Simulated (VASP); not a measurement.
# Lattice of YSi, functional by functional

Which functional gives which lattice for YSi? The starting structure is a computed structure from the Materials Project.

Method: Kohn-Sham DFT with plane waves and PAW; PBEsol, LDA, PBE, PBEsol + D3(BJ), r2SCAN, r2SCAN + rVV10, rev-vdW-DF2 and SCAN, in VASP 6.6.1.

### Step 1. The starting structure

The structure is orthorhombic, space group Cmcm (No. 63). The conventional cell has a = 4.287 Å, b = 10.568 Å, c = 3.834 Å, α = 90.00°, β = 90.00°, γ = 90.00°. Y has 7 Si at 2.96 to 3.13 Å nearest. Si has 2 Si at 2.49 Å and 7 Y at 2.96 to 3.13 Å nearest. Farther neighbours are not listed.

Structure file:

```
Y Si
1.0
     2.14330   -5.28377    0.00000
     2.14330    5.28377    0.00000
     0.00000    0.00000    3.83365
Y Si
2 2
Direct
  0.85937 0.14063 0.25000
  0.14063 0.85937 0.75000
  0.57552 0.42448 0.25000
  0.42448 0.57552 0.75000
```

### Step 2. Relaxation with PBEsol

PBEsol restores the gradient expansion of exchange and is tuned for the cells of solids. This run starts from the cell of an earlier relaxation, which isn't shown; the restart sets up the plane waves anew.

Contents of INCAR:

```
SYSTEM = YSi
PREC = Accurate
ENCUT = 450
EDIFF = 1E-06
NELM = 100
ISMEAR = 1
SIGMA = 0.15
LREAL = .FALSE.
ALGO = Normal
GGA = PS
NBANDS = 21
LORBIT = 11
LWAVE = .FALSE.
LCHARG = .FALSE.
KPAR = 4
IBRION = 2
NSW = 50
ISIF = 3
EDIFFG = -0.01
```

Contents of POSCAR:

```
YSi
1.0
    2.1173813600     -5.2273912393      0.0000000000
    2.1173813600      5.2273912393      0.0000000000
    0.0000000000      0.0000000000      3.8047538019
Y Si
2 2
Direct
    0.8593717291      0.1406282709      0.2500000000
    0.1406282709      0.8593717291      0.7500000000
    0.5761533186      0.4238466814      0.2500000000
    0.4238466814      0.5761533186      0.7500000000
```

Contents of KPOINTS:

```
Automatic mesh
0
Gamma
10 10 10
0 0 0
```

PAW data sets: Y_sv and Si (PBE family, release 64).

Command:

```bash
$ mpirun -np 4 vasp_std
```

Log:

```text
[banner, memory and clock lines left out]
running    4 mpi-ranks, on    1 nodes
 distrk:  each k-point on    1 cores,    4 groups
 distr:  one band on    1 cores,    1 groups

 POSCAR found type information on POSCAR Y Si
 POSCAR found :  2 types and       4 ions
|                                                                             |
|               ----> ADVICE to this user running VASP <----                  |
|                                                                             |
|     You enforced a specific xc type in the INCAR file but a different       |
|     [... a line on the potential file left out ...]
|     I HOPE YOU KNOW WHAT YOU ARE DOING!                                     |
|                                                                             |

 LDA part: xc-table for (Slater+PW92), standard interpolation
 POSCAR, INCAR and KPOINTS ok, starting setup
 FFT: planning ... GRIDC
 FFT: planning ... GRID_SOFT
 FFT: planning ... GRID
 WAVECAR not read
 entering main loop
       N       E                     dE             d eps       ncg     rms          rms(c)
DAV:   1     0.112002869516E+03    0.11200E+03   -0.13337E+04  7820   0.120E+03
DAV:   2    -0.203178612592E+02   -0.13232E+03   -0.12708E+03  9205   0.272E+02
DAV:   3    -0.298120955093E+02   -0.94942E+01   -0.93763E+01 13657   0.479E+01
DAV:   4    -0.301848298657E+02   -0.37273E+00   -0.37167E+00 10129   0.948E+00
DAV:   5    -0.301956180515E+02   -0.10788E-01   -0.10786E-01 11812   0.148E+00    0.425E+01
DAV:   6    -0.289706567954E+02    0.12250E+01   -0.28574E+00  9028   0.759E+00    0.292E+01
DAV:   7    -0.289156897103E+02    0.54967E-01   -0.22153E+00 11719   0.686E+00    0.521E+00
DAV:   8    -0.288523183304E+02    0.63371E-01   -0.58294E-01  8913   0.350E+00    0.140E+00
DAV:   9    -0.288512579543E+02    0.10604E-02   -0.26043E-02 11145   0.930E-01    0.330E-01
DAV:  10    -0.288511168376E+02    0.14112E-03   -0.15456E-03 10919   0.280E-01    0.814E-02
DAV:  11    -0.288511048084E+02    0.12029E-04   -0.82979E-05 11419   0.514E-02    0.500E-02
DAV:  12    -0.288511024000E+02    0.24083E-05   -0.15227E-05  9953   0.227E-02    0.228E-02
DAV:  13    -0.288511027108E+02   -0.31075E-06   -0.30205E-06  8040   0.109E-02
   1 F= -.28851103E+02 E0= -.28852290E+02  d E =-.288511E+02
 curvature:   0.00 expect dE= 0.000E+00 dE for cont linesearch  0.000E+00
 trial: gam= 0.00000 g(F)=  0.166E-04 g(S)=  0.148E-04 ort = 0.000E+00 (trialstep = 0.100E+01)
 search vector abs. value=  0.313E-04
 reached required accuracy - stopping structural energy minimisation
```

Elapsed: 2.5 min, on 4 MPI ranks of AMD EPYC 7R43, shared host; peak memory 1.4 GiB; 9.8 min of CPU time.

The logs omit lines about the potential files and the build; timing stands in the text.

OUTCAR, selected parts (step 2):

```text
ion  position               nearest neighbor table
   1  0.859  0.141  0.250-   4 2.93   4 2.93   4 2.93   4 2.93   3 2.96   3 3.10   3 3.10   2 3.50
                             2 3.50   2 3.65   2 3.65   2 3.65   2 3.65
   2  0.141  0.859  0.750-   3 2.93   3 2.93   3 2.93   3 2.93   4 2.96   4 3.10   4 3.10   1 3.50
                             1 3.50   1 3.65   1 3.65   1 3.65   1 3.65
   3  0.576  0.424  0.250-   4 2.48   4 2.48   2 2.93   2 2.93   2 2.93   2 2.93   1 2.96   1 3.10
                             1 3.10
   4  0.424  0.576  0.750-   3 2.48   3 2.48   1 2.93   1 2.93   1 2.93   1 2.93   2 2.96   2 3.10
                             2 3.10

  LATTYP: Found a base centered orthorhombic cell.
 ALAT       =     4.2347627200
 B/A-ratio  =     2.4688000650
 C/A-ratio  =     0.8984573761

 Subroutine GETGRP returns: Found  8 space group operations
 (whereof  4 operations were pure point group operations)

The static configuration has the point symmetry C_2h.
 The point group associated with its full space group is D_2h.

 Found    186 irreducible k-points:

   k-points           NKPTS =    186   k-points in BZ     NKDIM =    186   number of bands    NBANDS=     21

   dimension x,y,z NGX =    40 NGY =   40 NGZ =   28
   dimension x,y,z NGXF=    80 NGYF=   80 NGZF=   56

   ENCUT  =  450.0 eV  33.07 Ry    5.75 a.u.   9.76  9.76  6.58*2*pi/ulx,y,z

   NELECT =      30.0000    total number of electrons

 k-points in reciprocal lattice and weights: Automatic mesh
   0.00000000  0.00000000  0.00000000       0.001
   0.10000000  0.00000000  0.00000000       0.004
   0.20000000  0.00000000  0.00000000       0.004
   0.30000000  0.00000000  0.00000000       0.004
   0.40000000  0.00000000  0.00000000       0.004
   0.50000000  0.00000000  0.00000000       0.002
   0.10000000  0.10000000  0.00000000       0.002
   0.20000000  0.10000000  0.00000000       0.004
   0.30000000  0.10000000  0.00000000       0.004
[...]
-0.40000000  0.40000000  0.50000000       0.002
   0.50000000  0.50000000  0.50000000       0.001

 average (electrostatic) potential at core
       1 -34.2423       2 -34.2423       3 -83.1542       4 -83.1542

 E-fermi :   5.6106

 k-point     1 :       0.0000    0.0000    0.0000
  band No.  band energies     occupation
    ...
     10      -0.3774      2.00000
     11       2.8324      2.00000
     12       3.3019      2.00000
     13       4.0042      2.00000
     14       4.3012      2.00000
     15       5.8545     -0.04373
     16       6.4358     -0.00000
     17       7.4089     -0.00000
     18       8.2513     -0.00000
     19       8.2626     -0.00000
    ...

 k-point     2 :       0.1000    0.0000    0.0000
  band No.  band energies     occupation
    ...
     10      -0.3180      2.00000
     11       2.3524      2.00000
     12       3.6898      2.00000
     13       3.9417      2.00000
     14       4.3235      2.00000
     15       5.9812     -0.00263
     16       6.2090     -0.00000
     17       7.1139     -0.00000
     18       7.6470     -0.00000
     19       8.6519      0.00000
    ...

 k-point     3 :       0.2000    0.0000    0.0000
  band No.  band energies     occupation
    ...
     10      -0.1614      2.00000
     11       1.8134      2.00000
     12       3.7651      2.00000
     13       3.9216      2.00000
     14       4.2058      2.00000
     15       5.8945     -0.02227
     16       6.5505     -0.00000
     17       6.7768     -0.00000
     18       7.1790     -0.00000
     19       7.9920     -0.00000
    ...

  Total        0.0040054      0.0139453     -0.0318274      0.0000000     -0.0000000      0.0000000
  in kB        0.0761936      0.2652755     -0.6054407      0.0000000     -0.0000000      0.0000000
  external PRESSURE =      -0.0879906 kB  Pullay stress =       0.0000000 kB

  energy-cutoff  :      450.00
  volume of cell :       84.22
      direct lattice vectors                 reciprocal lattice vectors
     2.117381360 -5.227391239  0.000000000     0.236140739 -0.095650005  0.000000000
     2.117381360  5.227391239  0.000000000     0.236140739  0.095650005  0.000000000
     0.000000000  0.000000000  3.804753802     0.000000000  0.000000000  0.262829095

 POSITION                                       TOTAL-FORCE (eV/Angst)
 -----------------------------------------------------------------------------------
      2.11738     -3.75715      0.95119         0.000000     -0.009647      0.000000
      2.11738      3.75715      2.85357         0.000000      0.009647     -0.000000
      2.11738     -0.79617      0.95119         0.000000     -0.008882     -0.000000
      2.11738      0.79617      2.85357         0.000000      0.008882     -0.000000
 -----------------------------------------------------------------------------------
    total drift:                                0.000000     -0.000000      0.000000

  FREE ENERGIE OF THE ION-ELECTRON SYSTEM (eV)
  ---------------------------------------------------
  free  energy   TOTEN  =       -28.8511027108 eV

  energy  without entropy=      -28.8546658851  energy(sigma->0) =      -28.85229044

 reached required accuracy - stopping structural energy minimisation

 total charge
# of ion       s       p       d       f       tot
--------------------------------------------------
    1        2.188   6.385   1.096   0.029   9.698
    2        2.188   6.385   1.096   0.029   9.698
    3        0.763   0.911   0.000   0.000   1.674
    4        0.763   0.911   0.000   0.000   1.674
--------------------------------------------------
tot          5.903  14.592   2.192   0.058  22.745

[... 3 further parts left out ...]
```

CONTCAR:

```
YSi
   1.00000000000000
     2.1173813600000000   -5.2273912393000002    0.0000000000000000
     2.1173813600000000    5.2273912393000002    0.0000000000000000
     0.0000000000000000    0.0000000000000000    3.8047538019000000
  Y               Si
     2     2
Direct
     0.8593717290999976    0.1406282709000024    0.2500000000000000
     0.1406282709000024    0.8593717290999976    0.7500000000000000
     0.5761533185999994    0.4238466814000006    0.2500000000000000
     0.4238466814000006    0.5761533185999994    0.7500000000000000
```

The PAW data sets were made with PBE, which is usual practice but a small mismatch for other functionals. The run keeps the 8 symmetry operations of its start, so it cannot find a distortion of lower symmetry.

With PBEsol the relaxed cell holds 21.056 Å³ an atom, -3.00 % against the starting cell, with a = 4.235 Å, b = 10.455 Å and c = 3.805 Å.

### Step 3. Relaxation with LDA

LDA, the lowest rung, knows the local density alone. This run starts from the cell of an earlier relaxation, which isn't shown; the restart sets up the plane waves anew.

INCAR, as its differences from that of step 2:

```diff
@@ -9,3 +9,3 @@
 ALGO = Normal
-GGA = PS
+GGA = CA
 NBANDS = 21
```

Contents of POSCAR:

```
YSi
1.0
    2.1022448086     -5.1865613938      0.0000000000
    2.1022448086      5.1865613938      0.0000000000
    0.0000000000      0.0000000000      3.7768304585
Y Si
2 2
Direct
    0.8594054652      0.1405945348      0.2500000000
    0.1405945348      0.8594054652      0.7500000000
    0.5762674698      0.4237325302      0.2500000000
    0.4237325302      0.5762674698      0.7500000000
```

KPOINTS is that of step 2.

PAW data sets: Y_sv and Si (LDA family, release 64).

Command:

```bash
$ mpirun -np 4 vasp_std
```

Log:

```text
[banner, memory and clock lines left out]
running    4 mpi-ranks, on    1 nodes
[...]
LDA part: xc-table for (Slater(with rela. corr.)+CA(PZ))
 , standard interpolation
 POSCAR, INCAR and KPOINTS ok, starting setup
[...]
entering main loop
       N       E                     dE             d eps       ncg     rms          rms(c)
DAV:   1     0.112797014198E+03    0.11280E+03   -0.13480E+04  7812   0.121E+03
DAV:   2    -0.211193752169E+02   -0.13392E+03   -0.12864E+03  9349   0.273E+02
DAV:   3    -0.305703860775E+02   -0.94510E+01   -0.93276E+01 13487   0.482E+01
DAV:   4    -0.309449194745E+02   -0.37453E+00   -0.37340E+00 10226   0.943E+00
[...]
DAV:  11    -0.295678059049E+02    0.17752E-04   -0.76137E-05 11440   0.563E-02    0.373E-02
DAV:  12    -0.295678054192E+02    0.48573E-06   -0.11620E-05 10042   0.207E-02    0.994E-03
DAV:  13    -0.295678052107E+02    0.20853E-06   -0.81518E-07  6465   0.564E-03
   1 F= -.29567805E+02 E0= -.29568922E+02  d E =-.295678E+02
[...]
reached required accuracy - stopping structural energy minimisation
```

Wall time 2.7 min (4 MPI ranks); peak memory 1.3 GiB; 11 min of CPU time.

Parts of OUTCAR (step 3):

```text
  Total       -0.0047700     -0.0068860     -0.0279511      0.0000000      0.0000000      0.0000000
  in kB       -0.0927906     -0.1339536     -0.5437379      0.0000000      0.0000000      0.0000000
  external PRESSURE =      -0.2568274 kB  Pullay stress =       0.0000000 kB

 POSITION                                       TOTAL-FORCE (eV/Angst)
 -----------------------------------------------------------------------------------
      2.10224     -3.72816      0.94421         0.000000     -0.007940     -0.000000
      2.10224      3.72816      2.83262         0.000000      0.007940      0.000000
      2.10224     -0.79113      0.94421         0.000000     -0.007242      0.000000
      2.10224      0.79113      2.83262         0.000000      0.007242      0.000000
 -----------------------------------------------------------------------------------
    total drift:                               -0.000000     -0.000000     -0.000000

  FREE ENERGIE OF THE ION-ELECTRON SYSTEM (eV)
  ---------------------------------------------------
  free  energy   TOTEN  =       -29.5678052107 eV

  energy  without entropy=      -29.5711544596  energy(sigma->0) =      -29.56892163

[... 2 parts as in an earlier step ...]

[... 2 further parts left out ...]
[key lines of the parts left out:]
E-fermi :   5.7359
```

With LDA the relaxed cell holds 20.590 Å³ an atom, -5.15 % against the starting cell, with a = 4.204 Å, b = 10.373 Å and c = 3.777 Å. That is -2.21 % from PBEsol.

### Step 4. Relaxation with PBE

PBE, the usual starting point, adds the gradient of the density.

INCAR, as its differences from that of step 3:

```diff
@@ -9,3 +9,3 @@
 ALGO = Normal
-GGA = CA
+GGA = PE
 NBANDS = 21
```

Contents of POSCAR:

```
YSi
1.0
    2.1432990152     -5.2837738283      0.0000000000
    2.1432990152      5.2837738283      0.0000000000
    0.0000000000      0.0000000000      3.8336549400
Y Si
2 2
Direct
    0.8593721800      0.1406278200      0.2500000000
    0.1406278200      0.8593721800      0.7500000000
    0.5755238800      0.4244761200      0.2500000000
    0.4244761200      0.5755238800      0.7500000000
```

KPOINTS is that of step 3.

Potentials, in the order of the species: Y_sv and Si (PBE family, release 64).

Command:

```bash
$ mpirun -np 4 vasp_std
```

Log:

```text
[banner, memory and clock lines left out]
running    4 mpi-ranks, on    1 nodes
[...]
LDA part: xc-table for (Slater+PW92), standard interpolation
 POSCAR, INCAR and KPOINTS ok, starting setup
[...]
entering main loop
       N       E                     dE             d eps       ncg     rms          rms(c)
DAV:   1     0.113520517762E+03    0.11352E+03   -0.13376E+04  7812   0.120E+03
DAV:   2    -0.182935723254E+02   -0.13181E+03   -0.12692E+03  9113   0.272E+02
DAV:   3    -0.281483208492E+02   -0.98547E+01   -0.97050E+01 13671   0.480E+01
DAV:   4    -0.285373422793E+02   -0.38902E+00   -0.38785E+00 10111   0.976E+00
[...]
DAV:  11    -0.271592902325E+02    0.12087E-04   -0.85989E-05 10439   0.533E-02    0.433E-02
DAV:  12    -0.271592880773E+02    0.21552E-05   -0.17163E-05 10475   0.224E-02    0.317E-02
DAV:  13    -0.271592885350E+02   -0.45769E-06   -0.43664E-06  8101   0.117E-02
   1 F= -.27159289E+02 E0= -.27160526E+02  d E =-.271593E+02
[... from here on, the cycles between the ionic steps are left out ...]
   2 F= -.27159822E+02 E0= -.27161063E+02  d E =-.532970E-03
   3 F= -.27159833E+02 E0= -.27161075E+02  d E =-.544927E-03
   4 F= -.27159937E+02 E0= -.27161179E+02  d E =-.103912E-03
   5 F= -.27159943E+02 E0= -.27161185E+02  d E =-.109877E-03
   6 F= -.27159945E+02 E0= -.27161188E+02  d E =-.111965E-03
   7 F= -.27159943E+02 E0= -.27161186E+02  d E =-.109974E-03
   8 F= -.27159945E+02 E0= -.27161187E+02  d E =-.111132E-03
   9 F= -.27159961E+02 E0= -.27161201E+02  d E =-.159224E-04
 trial-energy change:   -0.000016  1 .order   -0.000015   -0.000021   -0.000010
 step:   1.8594(harm=  1.8594)  dis= 0.00100  next Energy=   -27.159964 (dE=-0.195E-04)
 reached required accuracy - stopping structural energy minimisation
```

It took 10 min on 4 MPI ranks; peak memory 1.6 GiB.

OUTCAR, selected parts (step 4):

```text
  Total        0.0061419     -0.0084894     -0.0126418      0.0000000      0.0000000      0.0000000
  in kB        0.1135005     -0.1568811     -0.2336146      0.0000000      0.0000000      0.0000000
  external PRESSURE =      -0.0923317 kB  Pullay stress =       0.0000000 kB

 POSITION                                       TOTAL-FORCE (eV/Angst)
 -----------------------------------------------------------------------------------
      2.14002     -3.79451      0.95930         0.000000     -0.006373     -0.000000
      2.14002      3.79451      2.87789         0.000000      0.006373      0.000000
      2.14002     -0.80425      0.95930         0.000000      0.001031      0.000000
      2.14002      0.80425      2.87789         0.000000     -0.001031     -0.000000
 -----------------------------------------------------------------------------------
    total drift:                               -0.000000     -0.000000     -0.000000

  FREE ENERGIE OF THE ION-ELECTRON SYSTEM (eV)
  ---------------------------------------------------
  free  energy   TOTEN  =       -27.1599605156 eV

  energy  without entropy=      -27.1636805137  energy(sigma->0) =      -27.16120051

[... 2 parts as in an earlier step ...]

[... 2 further parts left out ...]
[key lines of the parts left out:]
E-fermi :   5.5434
```

Logs of long relaxations may skip ionic steps without a mark.

With PBE the relaxed cell holds 21.675 Å³ an atom, -0.15 % against the starting cell, with a = 4.280 Å, b = 10.558 Å and c = 3.837 Å. That is +2.94 % from PBEsol.

[end of part 1 of 2]

[Lines on the potential files, build, host, timing and source positions are cut from VASP's logs without a mark.]

[Logs are printed without paths, hosts, clocks, repeated set-up lines and the standing remarks that a program may print on its own settings, such as how far it seeks lower states.]

[Hosts, paths, dates, database ids (printed as entryN), source tags and the programs' standing remarks are cut or masked in the printed files.]
